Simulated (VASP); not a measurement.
# ScCd (Pm-3m) in VASP: single point with PBEsol

Aim: the single point of ScCd with PBEsol.

All numbers are computed with VASP 6.6.1; they aren't measurements. Logs are shortened: lines on timing, memory, paths and dates and some standing lists are left out, and cuts for length are marked.

## (1) The cell of the first run

Symmetry: Pm-3m, No. 221, cubic system. The conventional cell has a = 3.463 Å, b = 3.463 Å, c = 3.463 Å, α = 90.00°, β = 90.00°, γ = 90.00°. Within 3.9 Å of Sc (site symmetry m-3m) lie 8 Cd at 3.00 Å and 6 Sc at 3.46 Å. Within 3.9 Å of Cd (site symmetry m-3m) lie 8 Sc at 3.00 Å and 6 Cd at 3.46 Å.

## (2) Single point, PBEsol (20.76 Å³/atom)

INCAR reads:

```
SYSTEM = ScCd
PREC = Accurate ; ENCUT = 520
EDIFF = 1E-7 ; ISMEAR = -1
SIGMA = 0.15 ; LREAL = .False.
LASPH = .True. ; NELM = 100
ALGO = Normal ; ISIF = 2
LWAVE = .False. ; LCHARG = .False.
GGA = PS ; NBANDS = 18
```

KPOINTS reads:

```
Automatic mesh
0
Gamma
  12 12 12
  0 0 0
```

POSCAR reads:

```
ScCd
1.0
    3.4625692282      0.0000000000      0.0000000000
    0.0000000000      3.4625692282      0.0000000000
    0.0000000000      0.0000000000      3.4625692282
Sc Cd
1 1
Direct
    0.5000000000      0.5000000000      0.5000000000
    0.0000000000      0.0000000000      0.0000000000
```

Potentials or basis: VASP PAW PBE potentials, release 64 (Sc_sv, Cd).

Run with:

```sh
$ cat potpaw_PBE.64/Sc_sv/POTCAR potpaw_PBE.64/Cd/POTCAR > POTCAR
$ mpirun -np 1 vasp_std > vasp.out
```

OUTCAR:

```text
SYSTEM = ScCd
   PREC = Accurate
   ENCUT = 520
   EDIFF = 1E-7
   ISMEAR = -1
   LREAL = .False.
   LASPH = .True.
   NELM = 100
   ISIF = 2
   GGA = PS

 ion  position               nearest neighbor table
   1  0.500  0.500  0.500-   2 3.00   2 3.00   2 3.00   2 3.00   2 3.00   2 3.00   2 3.00   2 3.00

   2  0.000  0.000  0.000-   1 3.00   1 3.00   1 3.00   1 3.00   1 3.00   1 3.00   1 3.00   1 3.00

  LATTYP: Found a simple cubic cell.
 ALAT       =     3.4625692282

  Lattice vectors:

 A1 = (   3.4625692282,   0.0000000000,   0.0000000000)
 A2 = (   0.0000000000,   3.4625692282,   0.0000000000)
 A3 = (   0.0000000000,   0.0000000000,   3.4625692282)

Analysis of symmetry for initial positions (statically):
=====================================================================
 Subroutine PRICEL returns:
 Original cell was already a primitive cell.

 Routine SETGRP: Setting up the symmetry group for a
 simple cubic supercell.

 Subroutine GETGRP returns: Found 48 space group operations
 (whereof 48 operations were pure point group operations)
 out of a pool of 48 trial point group operations.

The static configuration has the point symmetry O_h .

Analysis of symmetry for dynamics (positions and initial velocities):
=====================================================================
 Subroutine PRICEL returns:
 Original cell was already a primitive cell.

 Routine SETGRP: Setting up the symmetry group for a
 simple cubic supercell.

 Subroutine GETGRP returns: Found 48 space group operations
 (whereof 48 operations were pure point group operations)
 out of a pool of 48 trial point group operations.

The dynamic configuration has the point symmetry O_h .

 Subroutine INISYM returns: Found 48 space group operations
 (whereof 48 operations are pure point group operations),
 and found     1 'primitive' translations

----------------------------------------------------------------------------------------

                                     Primitive cell

  volume of cell :      41.5141

  direct lattice vectors                    reciprocal lattice vectors
     3.462569228  0.000000000  0.000000000     0.288802890  0.000000000  0.000000000
     0.000000000  3.462569228  0.000000000     0.000000000  0.288802890  0.000000000
     0.000000000  0.000000000  3.462569228     0.000000000  0.000000000  0.288802890

  length of vectors
     3.462569228  3.462569228  3.462569228     0.288802890  0.288802890  0.288802890

  position of ions in fractional coordinates (direct lattice)
     0.500000000  0.500000000  0.500000000
     0.000000000  0.000000000  0.000000000

  ion indices of the primitive-cell ions
   primitive index   ion index
                 1           1
                 2           2

----------------------------------------------------------------------------------------

 KPOINTS: Automatic mesh

Automatic generation of k-mesh.
 Grid dimensions read from file:
 generate k-points for:   12   12   12

 Generating k-lattice:

  Cartesian coordinates                     Fractional coordinates (reciprocal lattice)
     0.024066908  0.000000000  0.000000000     0.083333333  0.000000000  0.000000000
     0.000000000  0.024066908  0.000000000     0.000000000  0.083333333  0.000000000
     0.000000000  0.000000000  0.024066908     0.000000000  0.000000000  0.083333333

  Length of vectors
     0.024066908  0.024066908  0.024066908

  Shift w.r.t. Gamma in fractional coordinates (k-lattice)
     0.000000000  0.000000000  0.000000000

 Subroutine IBZKPT returns following result:
 ===========================================

 Found     84 irreducible k-points:

 Following reciprocal coordinates:
            Coordinates               Weight
  0.000000  0.000000  0.000000      1.000000
  0.083333  0.000000  0.000000      6.000000
  0.166667  0.000000  0.000000      6.000000
  0.250000  0.000000  0.000000      6.000000
  0.333333  0.000000  0.000000      6.000000
  0.416667  0.000000  0.000000      6.000000
[... 16 lines left out ...]
  0.333333  0.333333  0.000000     12.000000
  0.416667  0.333333  0.000000     24.000000
 [... further k-points ...]
   k-points           NKPTS =     84   k-points in BZ     NKDIM =     84   number of bands    NBANDS=     18
   number of dos      NEDOS =    301   number of ions     NIONS =      2
   total plane-waves  NPLWV =  21952
   dimension x,y,z NGX =    28 NGY =   28 NGZ =   28
   dimension x,y,z NGXF=    56 NGYF=   56 NGZF=   56
   ions per type =               1   1
   NGX,Y,Z   is equivalent  to a cutoff of  13.44, 13.44, 13.44 a.u.
   NGXF,Y,Z  is equivalent  to a cutoff of  26.89, 26.89, 26.89 a.u.
 SYSTEM =  ScCd
   PREC   = accura    normal or accurate (medium, high low for compatibility)
   ISTART =      0    job   : 0-new  1-cont  2-samecut
   ICHARG =      2    charge: 1-file 2-atom 10-const
   ISPIN  =      1    spin polarized calculation?
   LNONCOLLINEAR =      F non collinear calculations
   LSORBIT =      F    spin-orbit coupling
   LASPH  =      T    aspherical Exc in radial PAW
   ENCUT  =  520.0 eV  38.22 Ry    6.18 a.u.   6.44  6.44  6.44*2*pi/ulx,y,z
   NELM   =    100;   NELMIN=  2; NELMDL= -5     # of ELM steps
   EDIFF  = 0.1E-06   stopping-criterion for ELM
   LREAL  =      F    real-space projection
   EDIFFG = 0.1E-05   stopping-criterion for IOM
   NSW    =      0    number of steps for IOM
   IBRION =     -1    ionic relax: 0-MD 1-quasi-New 2-CG
   NFREE  =      0    steps in history (QN), initial steepest desc. (CG)
   ISIF   =      2    stress and relaxation
   ISYM   =      2    0-nonsym 1-usesym 2-fastsym
   POTIM  = 0.5000    time-step for ionic-motion
   TEBEG  =    0.0;   TEEND  =   0.0 temperature during run
   PSTRESS=    0.0 pullay stress
   NELECT =      23.0000    total number of electrons
   NUPDOWN=      -1.0000    fix difference up-down
   EMIN   =  10.00;   EMAX   =-10.00  energy-range for DOS
   EFERMI =   0.00;   METHOD = LEGACY
   ISMEAR =    -1;   SIGMA  =   0.15  broadening in eV -4-tet -1-fermi 0-gaus
   EFERMI_NEDOS =   21; number of points for ismear=-14 and -15
   IALGO  =     38    algorithm
   IMIX   =      4    mixing-type and parameters
     AMIX     =   0.40;   BMIX     =  1.00
     AMIX_MAG =   1.60;   BMIX_MAG =  1.00
  volume/ion in A,a.u.               =      20.76       140.08
  Fermi-wavevector in a.u.,A,eV,Ry     =   1.344577  2.540882 24.597796  1.807887
  Thomas-Fermi vector in A             =   2.472559
   LORBIT       =      0    0 simple, 1 ext, 2 COOP (PROOUT), +10 PAW based schemes
   GGA     = PS    functional components
   LHFCALC =     F    Hartree Fock is set to
   AEXX    =    0.0000 exact exchange contribution
   IVDW    =     0    specifies the selected vdW correction
   LEPSILON=     F    determine dielectric tensor
   LRPA    =     F    only Hartree local field effects (RPA)
 non-spin polarized calculation
  energy-cutoff  :      520.00
  volume of cell :       41.51
 maximum number of plane-waves:      1141
 NGX is ok and might be reduce to    28
   NGX = 13   NGY = 13   NGZ = 13

 number of electron      23.0000006 magnetization

 Free energy of the ion-electron system (eV)
  ---------------------------------------------------
  ext. energy  EPLUGINS =         0.00000000
  ---------------------------------------------------
  free energy    TOTEN  =        -8.53861218 eV

  energy without entropy =       -8.40161664  energy(sigma->0) =       -8.47011441

 E-fermi :   3.8483     XC(G=0): -11.0791

 val. band max:        3.8295132485   @ k =   0.1667   0.0833   0.0000
 cond. band min:       3.8521706303   @ k =   0.1667   0.0833   0.0833
 fundamental gap:      0.0226573818
 Fermi energy:         3.8483203544

 k-point     1 :       0.0000    0.0000    0.0000
  band No.  band energies     occupation
      1     -45.7254      2.00000
      2     -24.3932      2.00000
      3     -24.3932      2.00000
      4     -24.3932      2.00000
      5      -5.1005      2.00000
      6      -5.1005      2.00000
[... 10 lines left out ...]
     17       9.0450      0.00000
     18       9.0450      0.00000

 k-point     2 :       0.0833    0.0000    0.0000
  band No.  band energies     occupation
      1     -45.7247      2.00000
      2     -24.4022      2.00000
      3     -24.3926      2.00000
      4     -24.3926      2.00000
      5      -5.0934      2.00000
      6      -5.0720      2.00000
[... 10 lines left out ...]
     17       9.3479      0.00000
     18       9.3479      0.00000

 k-point     3 :       0.1667    0.0000    0.0000
  band No.  band energies     occupation
      1     -45.7228      2.00000
      2     -24.4268      2.00000
      3     -24.3908      2.00000
      4     -24.3908      2.00000
      5      -5.0738      2.00000
      6      -4.9966      2.00000
[... 10 lines left out ...]
     17      10.0824      0.00000
     18      10.0824      0.00000

 k-point     4 :       0.2500    0.0000    0.0000
  band No.  band energies     occupation
      1     -45.7202      2.00000
      2     -24.4602      2.00000
      3     -24.3884      2.00000
      4     -24.3884      2.00000
      5      -5.0468      2.00000
      6      -4.8983      2.00000
[... 10 lines left out ...]
     17      11.0477      0.00000
     18      11.0477      0.00000

 k-point     5 :       0.3333    0.0000    0.0000
  band No.  band energies     occupation
      1     -45.7176      2.00000
      2     -24.4934      2.00000
      3     -24.3861      2.00000
      4     -24.3861      2.00000
      5      -5.0196      2.00000
      6      -4.8042      2.00000
[... 10 lines left out ...]
     17      12.1580      0.00000
     18      12.1580      0.00000

 k-point     6 :       0.4167    0.0000    0.0000
  band No.  band energies     occupation
      1     -45.7158      2.00000
      2     -24.5175      2.00000
      3     -24.3844      2.00000
      4     -24.3844      2.00000
      5      -4.9996      2.00000
      6      -4.7373      2.00000
[... 10 lines left out ...]
     17      13.3649      0.00000
     18      13.3649      0.00000

 k-point     7 :       0.5000    0.0000    0.0000
  band No.  band energies     occupation
      1     -45.7151      2.00000
      2     -24.5264      2.00000
      3     -24.3837      2.00000
      4     -24.3837      2.00000
      5      -4.9922      2.00000
      6      -4.7338      2.00000
[... 10 lines left out ...]
     17      14.0050      0.00000
     18      14.3599      0.00000

 k-point     8 :       0.0833    0.0833    0.0000
  band No.  band energies     occupation
      1     -45.7240      2.00000
      2     -24.4022      2.00000
      3     -24.4008      2.00000
      4     -24.3919      2.00000
      5      -5.0763      2.00000
      6      -5.0534      2.00000
[... 10 lines left out ...]
     17       8.9241      0.00000
     18       9.6111      0.00000
[... 229 lines left out ...]
     17       8.8962      0.00000
     18      12.1891      0.00000

 k-point    20 :       0.3333    0.2500    0.0000
  band No.  band energies     occupation
      1     -45.7127      2.00000
      2     -24.4847      2.00000
      3     -24.4488      2.00000
      4     -24.3800      2.00000
      5      -4.9336      2.00000
      6      -4.8849      2.00000
[... 10 lines left out ...]
     17       9.2475      0.00000
     18      12.8210      0.00000

 k-point    21 :       0.4167    0.2500    0.0000
  band No.  band energies     occupation
      1     -45.7109      2.00000
      2     -24.5077      2.00000
      3     -24.4462      2.00000
      4     -24.3780      2.00000
      5      -4.9306      2.00000
      6      -4.9179      2.00000
[... 10 lines left out ...]
     17       9.8490      0.00000
     18      11.7979      0.00000

 k-point    22 :       0.5000    0.2500    0.0000
  band No.  band energies     occupation
      1     -45.7102      2.00000
      2     -24.5161      2.00000
      3     -24.4452      2.00000
      4     -24.3772      2.00000
      5      -4.9454      2.00000
      6      -4.9138      2.00000
[... 10 lines left out ...]
     17      10.3258      0.00000
     18      11.1770      0.00000

 k-point    23 :       0.3333    0.3333    0.0000
  band No.  band energies     occupation
      1     -45.7103      2.00000
      2     -24.4822      2.00000
      3     -24.4780      2.00000
      4     -24.3770      2.00000
      5      -4.9656      2.00000
      6      -4.9138      2.00000
[... 10 lines left out ...]
     17       9.0123      0.00000
     18      11.6760      0.00000

 k-point    24 :       0.4167    0.3333    0.0000
  band No.  band energies     occupation
      1     -45.7085      2.00000
      2     -24.5028      2.00000
      3     -24.4768      2.00000
      4     -24.3748      2.00000
      5      -5.0201      2.00000
      6      -4.9038      2.00000
[... 10 lines left out ...]
     17       9.2598      0.00000
     18      10.7188      0.00000

 [... further k-points ...]

------------------------ aborting loop because EDIFF is reached ----------------------------------------

  FORCE on cell =-STRESS in cart. coord.  units (eV):
  Direction    XX          YY          ZZ          XY          YZ          ZX
  --------------------------------------------------------------------------------------
  -------------------------------------------------------------------------------------
  Total        0.4548584      0.4548584      0.4548584      0.0000000     -0.0000000      0.0000000
  in kB       17.5546187     17.5546187     17.5546187      0.0000000     -0.0000000      0.0000000
  external PRESSURE =      17.5546187 kB  Pullay stress =       0.0000000 kB

 VOLUME and BASIS-vectors are now :
 -----------------------------------------------------------------------------
  energy-cutoff  :      520.00
  volume of cell :       41.51
      direct lattice vectors                 reciprocal lattice vectors
     3.462569228  0.000000000  0.000000000     0.288802890  0.000000000  0.000000000
     0.000000000  3.462569228  0.000000000     0.000000000  0.288802890  0.000000000
     0.000000000  0.000000000  3.462569228     0.000000000  0.000000000  0.288802890

 POSITION                                       TOTAL-FORCE (eV/Angst)
 -----------------------------------------------------------------------------------
      1.73128      1.73128      1.73128         0.000000      0.000000      0.000000
      0.00000      0.00000      0.00000         0.000000      0.000000      0.000000
 -----------------------------------------------------------------------------------
    total drift:                                0.000000      0.000000      0.000000

  FREE ENERGIE OF THE ION-ELECTRON SYSTEM (eV)
  ---------------------------------------------------
  free  energy   TOTEN  =        -8.5386121785 eV

  energy  without entropy=       -8.4016166441  energy(sigma->0) =       -8.47011441
```

Wall time 34 s (1 thread of Intel Xeon 6975P-C (Granite Rapids), shared host); peak memory 0.19 GiB.

Results:

| Property | Result |
| --- | --- |
| Free energy | -8.5386 eV |
| Pressure | 1.8 GPa |
| Band gap on the k mesh | zero (an odd number of electrons rules out a gap without spin polarisation) |

Caveat: the PAW data sets were made with another functional, which shifts forces and pressure a little.

The gap in the log of VASP goes by the Fermi energy; the results here count the filled bands.